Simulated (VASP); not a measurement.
# FeSi32 (a cell with a defect) in VASP: single point with PBE

Aim: the single point of FeSi32 (a cell with a defect) with PBE.

Program: VASP 6.6.1. These are calculated values, not measurements. Logs are shortened: lines on timing, memory, paths and dates and some standing lists are left out, and cuts for length are marked.

### 1 The cell of the first run

The cell holds a defect, 33 atoms: a = 9.474 Å, b = 9.474 Å, c = 9.474 Å, α = 109.47°, β = 109.47°, γ = 109.47°.

### 2 Single point, PBE

INCAR

```
SYSTEM = FeSi32
PREC = Accurate ; ENCUT = 520
EDIFF = 1E-6 ; ISMEAR = -1
SIGMA = 0.01 ; LREAL = Auto
LASPH = .True. ; NELM = 120
ALGO = Normal ; ISIF = 2
LWAVE = .False. ; LCHARG = .False.
GGA = PE ; NELECT = 135.0
NBANDS = 90 ; GGA_COMPAT = .False.
```

KPOINTS

```
Automatic mesh
0
Gamma
  1 1 1
  0.25 0.25 0.25
```

POSCAR

```
FeSi32
1.0
   -5.4697269700      5.4697269700      5.4697269700
    5.4697269700     -5.4697269700      5.4697269700
    5.4697269700      5.4697269700     -5.4697269700
Si Fe
32 1
Direct
    0.0012353545      0.0003030913      0.2502246214
   -0.0020532056      0.2497033982     -0.0025214865
   -0.0021992150      0.4986225598      0.7484066907
    0.0014035751      0.7514979704      0.4993274094
    0.2506652085      0.0004744170      0.0010076238
    0.2503802656      0.2494236710      0.7482044756
    0.2506458299      0.5021054745      0.4991768503
    0.2452693558      0.7460458249      0.2448329728
    0.4995820593      0.0003461657      0.7535120537
    0.4995784584      0.2546587868      0.4991746212
    0.4996679809      0.5021389269      0.2503057472
    0.4995263834      0.7513722779      0.0009283607
    0.7539580061      0.0004055453      0.4992676322
    0.7486066675      0.2493492564      0.2498298307
    0.7489743874      0.4986788257     -0.0024313760
    0.7485843039      0.7510566708      0.7481957874
    0.0010960075      0.0004464833      0.4993116281
   -0.0003710143      0.2503724492      0.2492075446
   -0.0018138573      0.4989260596     -0.0022959712
   -0.0003432881      0.7504235891      0.7492681406
    0.2521162434      0.0004095949      0.2518052883
    0.2496580505      0.2504433302     -0.0007454458
    0.2495862597      0.5003679791      0.7491822143
    0.2520785091      0.7528512760      0.4990297857
    0.4995496717      0.0003421893      0.0006084105
    0.4996832982      0.2477985946      0.7467132940
    0.4996224837      0.5018055730      0.4992464207
    0.4996954221      0.7529830567      0.2518498046
    0.7470908021      0.0003687684      0.7466484511
    0.7469132904      0.2477846573      0.4990733164
    0.7496756453      0.5004642033      0.2492969325
    0.7495395799      0.7503270639     -0.0008197874
    0.4995937809      0.0003438647      0.4992452948
```

Potentials or basis: VASP PAW PBE potentials, release 64 (Si, Fe).

The run is started by

```
$ cat potpaw_PBE.64/Si/POTCAR potpaw_PBE.64/Fe/POTCAR > POTCAR
$ mpirun -np 1 vasp_std > vasp.out
```

OUTCAR:

```text
SYSTEM = FeSi32
   PREC = Accurate
   ENCUT = 520
   EDIFF = 1E-6
   ISMEAR = -1
   LREAL = Auto
   LASPH = .True.
   NELM = 120
   ISIF = 2
   GGA = PE
   NELECT = 135.0

 ion  position               nearest neighbor table
   1  0.001  0.000  0.250-  17 2.36  21 2.37  32 2.38  18 2.38
   2  0.998  0.250  0.997-  19 2.36  29 2.37  22 2.38  18 2.38
   3  0.998  0.499  0.748-  19 2.36  30 2.37  20 2.38  23 2.38
   4  0.001  0.751  0.499-  17 2.36  24 2.37  20 2.38  31 2.38
   5  0.251  0.000  0.001-  25 2.36  21 2.37  22 2.38  20 2.38
   6  0.250  0.249  0.748-  17 2.36  26 2.37  23 2.38  22 2.38
   7  0.251  0.502  0.499-  27 2.36  24 2.37  18 2.38  23 2.38
   8  0.245  0.746  0.245-  19 2.34  24 2.37  21 2.37  28 2.37  33 2.41
   9  0.500  0.000  0.754-  25 2.34  26 2.37  29 2.37  24 2.37  33 2.41
  10  0.500  0.255  0.499-  27 2.34  30 2.37  21 2.37  26 2.37  33 2.41
  11  0.500  0.502  0.250-  27 2.36  28 2.37  31 2.38  22 2.38
  12  0.500  0.751  0.001-  25 2.36  28 2.37  23 2.38  32 2.38
  13  0.754  0.000  0.499-  17 2.34  29 2.37  28 2.37  30 2.37  33 2.41
  14  0.749  0.249  0.250-  25 2.36  30 2.37  18 2.38  31 2.38
  15  0.749  0.499  0.998-  19 2.36  26 2.37  31 2.38  32 2.38
  16  0.749  0.751  0.748-  27 2.36  29 2.37  32 2.38  20 2.38
  17  0.001  0.000  0.499-  13 2.34   6 2.36   4 2.36   1 2.36
  18  1.000  0.250  0.249-  14 2.38   7 2.38   1 2.38   2 2.38
  19  0.998  0.499  0.998-   8 2.34   2 2.36   3 2.36  15 2.36
  20  1.000  0.750  0.749-   4 2.38   3 2.38  16 2.38   5 2.38
  21  0.252  0.000  0.252-  10 2.37   8 2.37   1 2.37   5 2.37  33 2.71
  22  0.250  0.250  0.999-   2 2.38   5 2.38  11 2.38   6 2.38
  23  0.250  0.500  0.749-   6 2.38  12 2.38   7 2.38   3 2.38
  24  0.252  0.753  0.499-   8 2.37   9 2.37   7 2.37   4 2.37  33 2.71
  25  0.500  0.000  0.001-   9 2.34   5 2.36  12 2.36  14 2.36
  26  0.500  0.248  0.747-   9 2.37  10 2.37   6 2.37  15 2.37  33 2.71
  27  0.500  0.502  0.499-  10 2.34   7 2.36  16 2.36  11 2.36
  28  0.500  0.753  0.252-  13 2.37   8 2.37  11 2.37  12 2.37  33 2.71
  29  0.747  0.000  0.747-  13 2.37   9 2.37  16 2.37   2 2.37  33 2.71
  30  0.747  0.248  0.499-  10 2.37  13 2.37  14 2.37   3 2.37  33 2.71
  31  0.750  0.500  0.249-  15 2.38  11 2.38   4 2.38  14 2.38
  32  0.750  0.750  0.999-   1 2.38  16 2.38  15 2.38  12 2.38
  33  0.500  0.000  0.499-   9 2.41  13 2.41  10 2.41   8 2.41  24 2.71  26 2.71  28 2.71  29 2.71
                            30 2.71  21 2.71

  LATTYP: Found a body centered cubic cell.
 ALAT       =    10.9394539400

  Lattice vectors:

 A1 = (  -5.4697269700,   5.4697269700,   5.4697269700)
 A2 = (   5.4697269700,  -5.4697269700,   5.4697269700)
 A3 = (   5.4697269700,   5.4697269700,  -5.4697269700)

Analysis of symmetry for initial positions (statically):
=====================================================================
 Subroutine PRICEL returns:
 Original cell was already a primitive cell.

 Routine SETGRP: Setting up the symmetry group for a
 body centered cubic supercell.

[... 164 lines left out ...]
   POTIM  = 0.5000    time-step for ionic-motion
   TEBEG  =    0.0;   TEEND  =   0.0 temperature during run
   PSTRESS=    0.0 pullay stress
   NELECT =     135.0000    total number of electrons
   NUPDOWN=      -1.0000    fix difference up-down
   EMIN   =  10.00;   EMAX   =-10.00  energy-range for DOS
   EFERMI =   0.00;   METHOD = LEGACY
   ISMEAR =    -1;   SIGMA  =   0.01  broadening in eV -4-tet -1-fermi 0-gaus
   EFERMI_NEDOS =   21; number of points for ismear=-14 and -15
   IALGO  =     38    algorithm
   IMIX   =      4    mixing-type and parameters
     AMIX     =   0.40;   BMIX     =  1.00
     AMIX_MAG =   1.60;   BMIX_MAG =  1.00
  volume/ion in A,a.u.               =      19.84       133.86
  Fermi-wavevector in a.u.,A,eV,Ry     =   0.967239  1.827817 12.728947  0.935551
  Thomas-Fermi vector in A             =   2.097108
   LORBIT       =      0    0 simple, 1 ext, 2 COOP (PROOUT), +10 PAW based schemes
   GGA     = PE    functional components
[... 5 lines left out ...]
 non-spin polarized calculation
  energy-cutoff  :      520.00
  volume of cell :      654.57
 maximum number of plane-waves:     17604
 NGX is ok and might be reduce to    70
   NGX = 35   NGY = 35   NGZ = 35

 number of electron     135.0000012 magnetization

 Free energy of the ion-electron system (eV)
  ---------------------------------------------------
  ext. energy  EPLUGINS =         0.00000000
  ---------------------------------------------------
  free energy    TOTEN  =      -183.34759608 eV

  energy without entropy =     -183.32510457  energy(sigma->0) =     -183.33635032

 E-fermi :   5.9590     XC(G=0):  -9.4209

 val. band max:        5.5427250287   @ k =   0.2500   0.2500   0.2500
 cond. band min:       5.9697135971   @ k =   0.2500   0.2500   0.2500
 fundamental gap:      0.4269885684
 Fermi energy:         5.9589509643

 k-point     1 :       0.2500    0.2500    0.2500
  band No.  band energies     occupation
      1      -5.5896      2.00000
      2      -5.2494      2.00000
      3      -5.2491      2.00000
      4      -5.2488      2.00000
      5      -3.6039      2.00000
      6      -3.6036      2.00000
[... 71 lines left out ...]
     78       7.4425      0.00000
     79       7.4725      0.00000
 [bands above 79 left out]

------------------------ aborting loop because EDIFF is reached ----------------------------------------

  FORCE on cell =-STRESS in cart. coord.  units (eV):
  Direction    XX          YY          ZZ          XY          YZ          ZX
  --------------------------------------------------------------------------------------
  -------------------------------------------------------------------------------------
  Total       -9.9909237     -9.9832497     -9.9919711      0.0001745     -0.0076861     -0.0052687
  in kB      -24.4545283    -24.4357447    -24.4570919      0.0004272     -0.0188131     -0.0128960
  external PRESSURE =     -24.4491216 kB  Pullay stress =       0.0000000 kB

 VOLUME and BASIS-vectors are now :
 -----------------------------------------------------------------------------
  energy-cutoff  :      520.00
  volume of cell :      654.57
      direct lattice vectors                 reciprocal lattice vectors
    -5.469726970  5.469726970  5.469726970     0.000000000  0.091412241  0.091412241
     5.469726970 -5.469726970  5.469726970     0.091412241  0.000000000  0.091412241
     5.469726970  5.469726970 -5.469726970     0.091412241  0.091412241  0.000000000

 POSITION                                       TOTAL-FORCE (eV/Angst)
 -----------------------------------------------------------------------------------
      1.36356      1.37376     -1.36025         0.001736     -0.002176      0.000780
      1.36325      9.54862      1.36837         0.003321     -0.000182     -0.001618
      1.36321      6.82395      4.09145        -0.001207      0.004106      0.001906
      6.83400     -1.37163      1.38698        -0.001517     -0.002827     -0.001831
     -1.36296      1.37399      1.36815        -0.003680     -0.001133     -0.002150
      4.08724      4.09771     -1.35868         0.001235      0.001733     -0.004565
[... 25 lines left out ...]
      5.46955      5.46094      2.73862         0.001109     -0.000905      0.000042
     -0.00003      5.46150      0.00379        -0.000664     -0.000144      0.000302
 -----------------------------------------------------------------------------------
    total drift:                                0.002750     -0.003762     -0.002112

  FREE ENERGIE OF THE ION-ELECTRON SYSTEM (eV)
  ---------------------------------------------------
  free  energy   TOTEN  =      -183.3475960794 eV

  energy  without entropy=     -183.3251045676  energy(sigma->0) =     -183.33635032
```

stdout:

```text
POSCAR found type information on POSCAR SiFe
 POSCAR found :  2 types and      33 ions
 scaLAPACK will be used
 LDA part: xc-table for (Slater+PW92), standard interpolation
 POSCAR, INCAR and KPOINTS ok, starting setup
 FFT: planning ... GRIDC
 FFT: planning ... GRID_SOFT
 FFT: planning ... GRID
 WAVECAR not read
 entering main loop
 the old and the new charge density differ
 old charge density:   136.00000 new  135.00000
    0.260E+01
```

Run time: 5.8 min. Hardware: 1 thread of Intel Xeon 8481C, shared host; peak memory 0.69 GiB.

What came out:

- Free energy: -183.3476 eV
- Largest force: 0.018 eV/Å

Forces on the atoms (eV/Å):
```
Si   0.002 -0.002  0.001
Si   0.003  0.000 -0.002
Si  -0.001  0.004  0.002
Si  -0.002 -0.003 -0.002
Si  -0.004 -0.001 -0.002
Si   0.001  0.002 -0.005
Si   0.000  0.002 -0.004
Si  -0.009 -0.006 -0.006
Si   0.001  0.009 -0.008
Si   0.016 -0.006  0.007
Si  -0.003  0.001 -0.001
Si  -0.003  0.001  0.003
Si  -0.007  0.006  0.009
Si  -0.001 -0.002  0.000
Si   0.001  0.001  0.001
Si   0.000  0.001  0.000
Si   0.000 -0.004 -0.002
Si  -0.003 -0.003  0.002
Si   0.005  0.006  0.002
Si   0.002 -0.003  0.000
Si  -0.004 -0.004  0.000
Si  -0.002 -0.002  0.003
Si   0.002 -0.004  0.001
Si   0.006  0.004 -0.001
Si  -0.001  0.000  0.002
Si   0.004 -0.005  0.003
Si  -0.002  0.005 -0.003
Si  -0.003 -0.003 -0.002
Si   0.005  0.002 -0.004
Si  -0.003  0.007  0.007
Si  -0.002  0.000 -0.001
Si   0.001 -0.001  0.000
Fe  -0.001  0.000  0.000
```

Levels at points of the mesh, in eV from the Fermi level:
| k point | band 65 | band 66 | band 67 | band 68 | band 69 | band 70 |
| --- | --- | --- | --- | --- | --- | --- |
| (0.25, 0.25, 0.25) | -0.42 | -0.42 | -0.42 | 0.01 | 0.01 | 0.92 |

Caveat: the k points lie up to 0.81 Å⁻¹ apart, too coarse for converged energies and pressures of a metal; the cell carries a net charge on a neutralising background, which shifts energy and pressure; the cell is charged against a uniform background, so pressure and absolute levels hang on convention; an odd number of electrons without spin polarisation forces a metal; a magnetic or distorted state may lie lower; the run has no spin polarisation. Spin polarisation is off, so any magnetic state and its effect on volume and gap are missing.
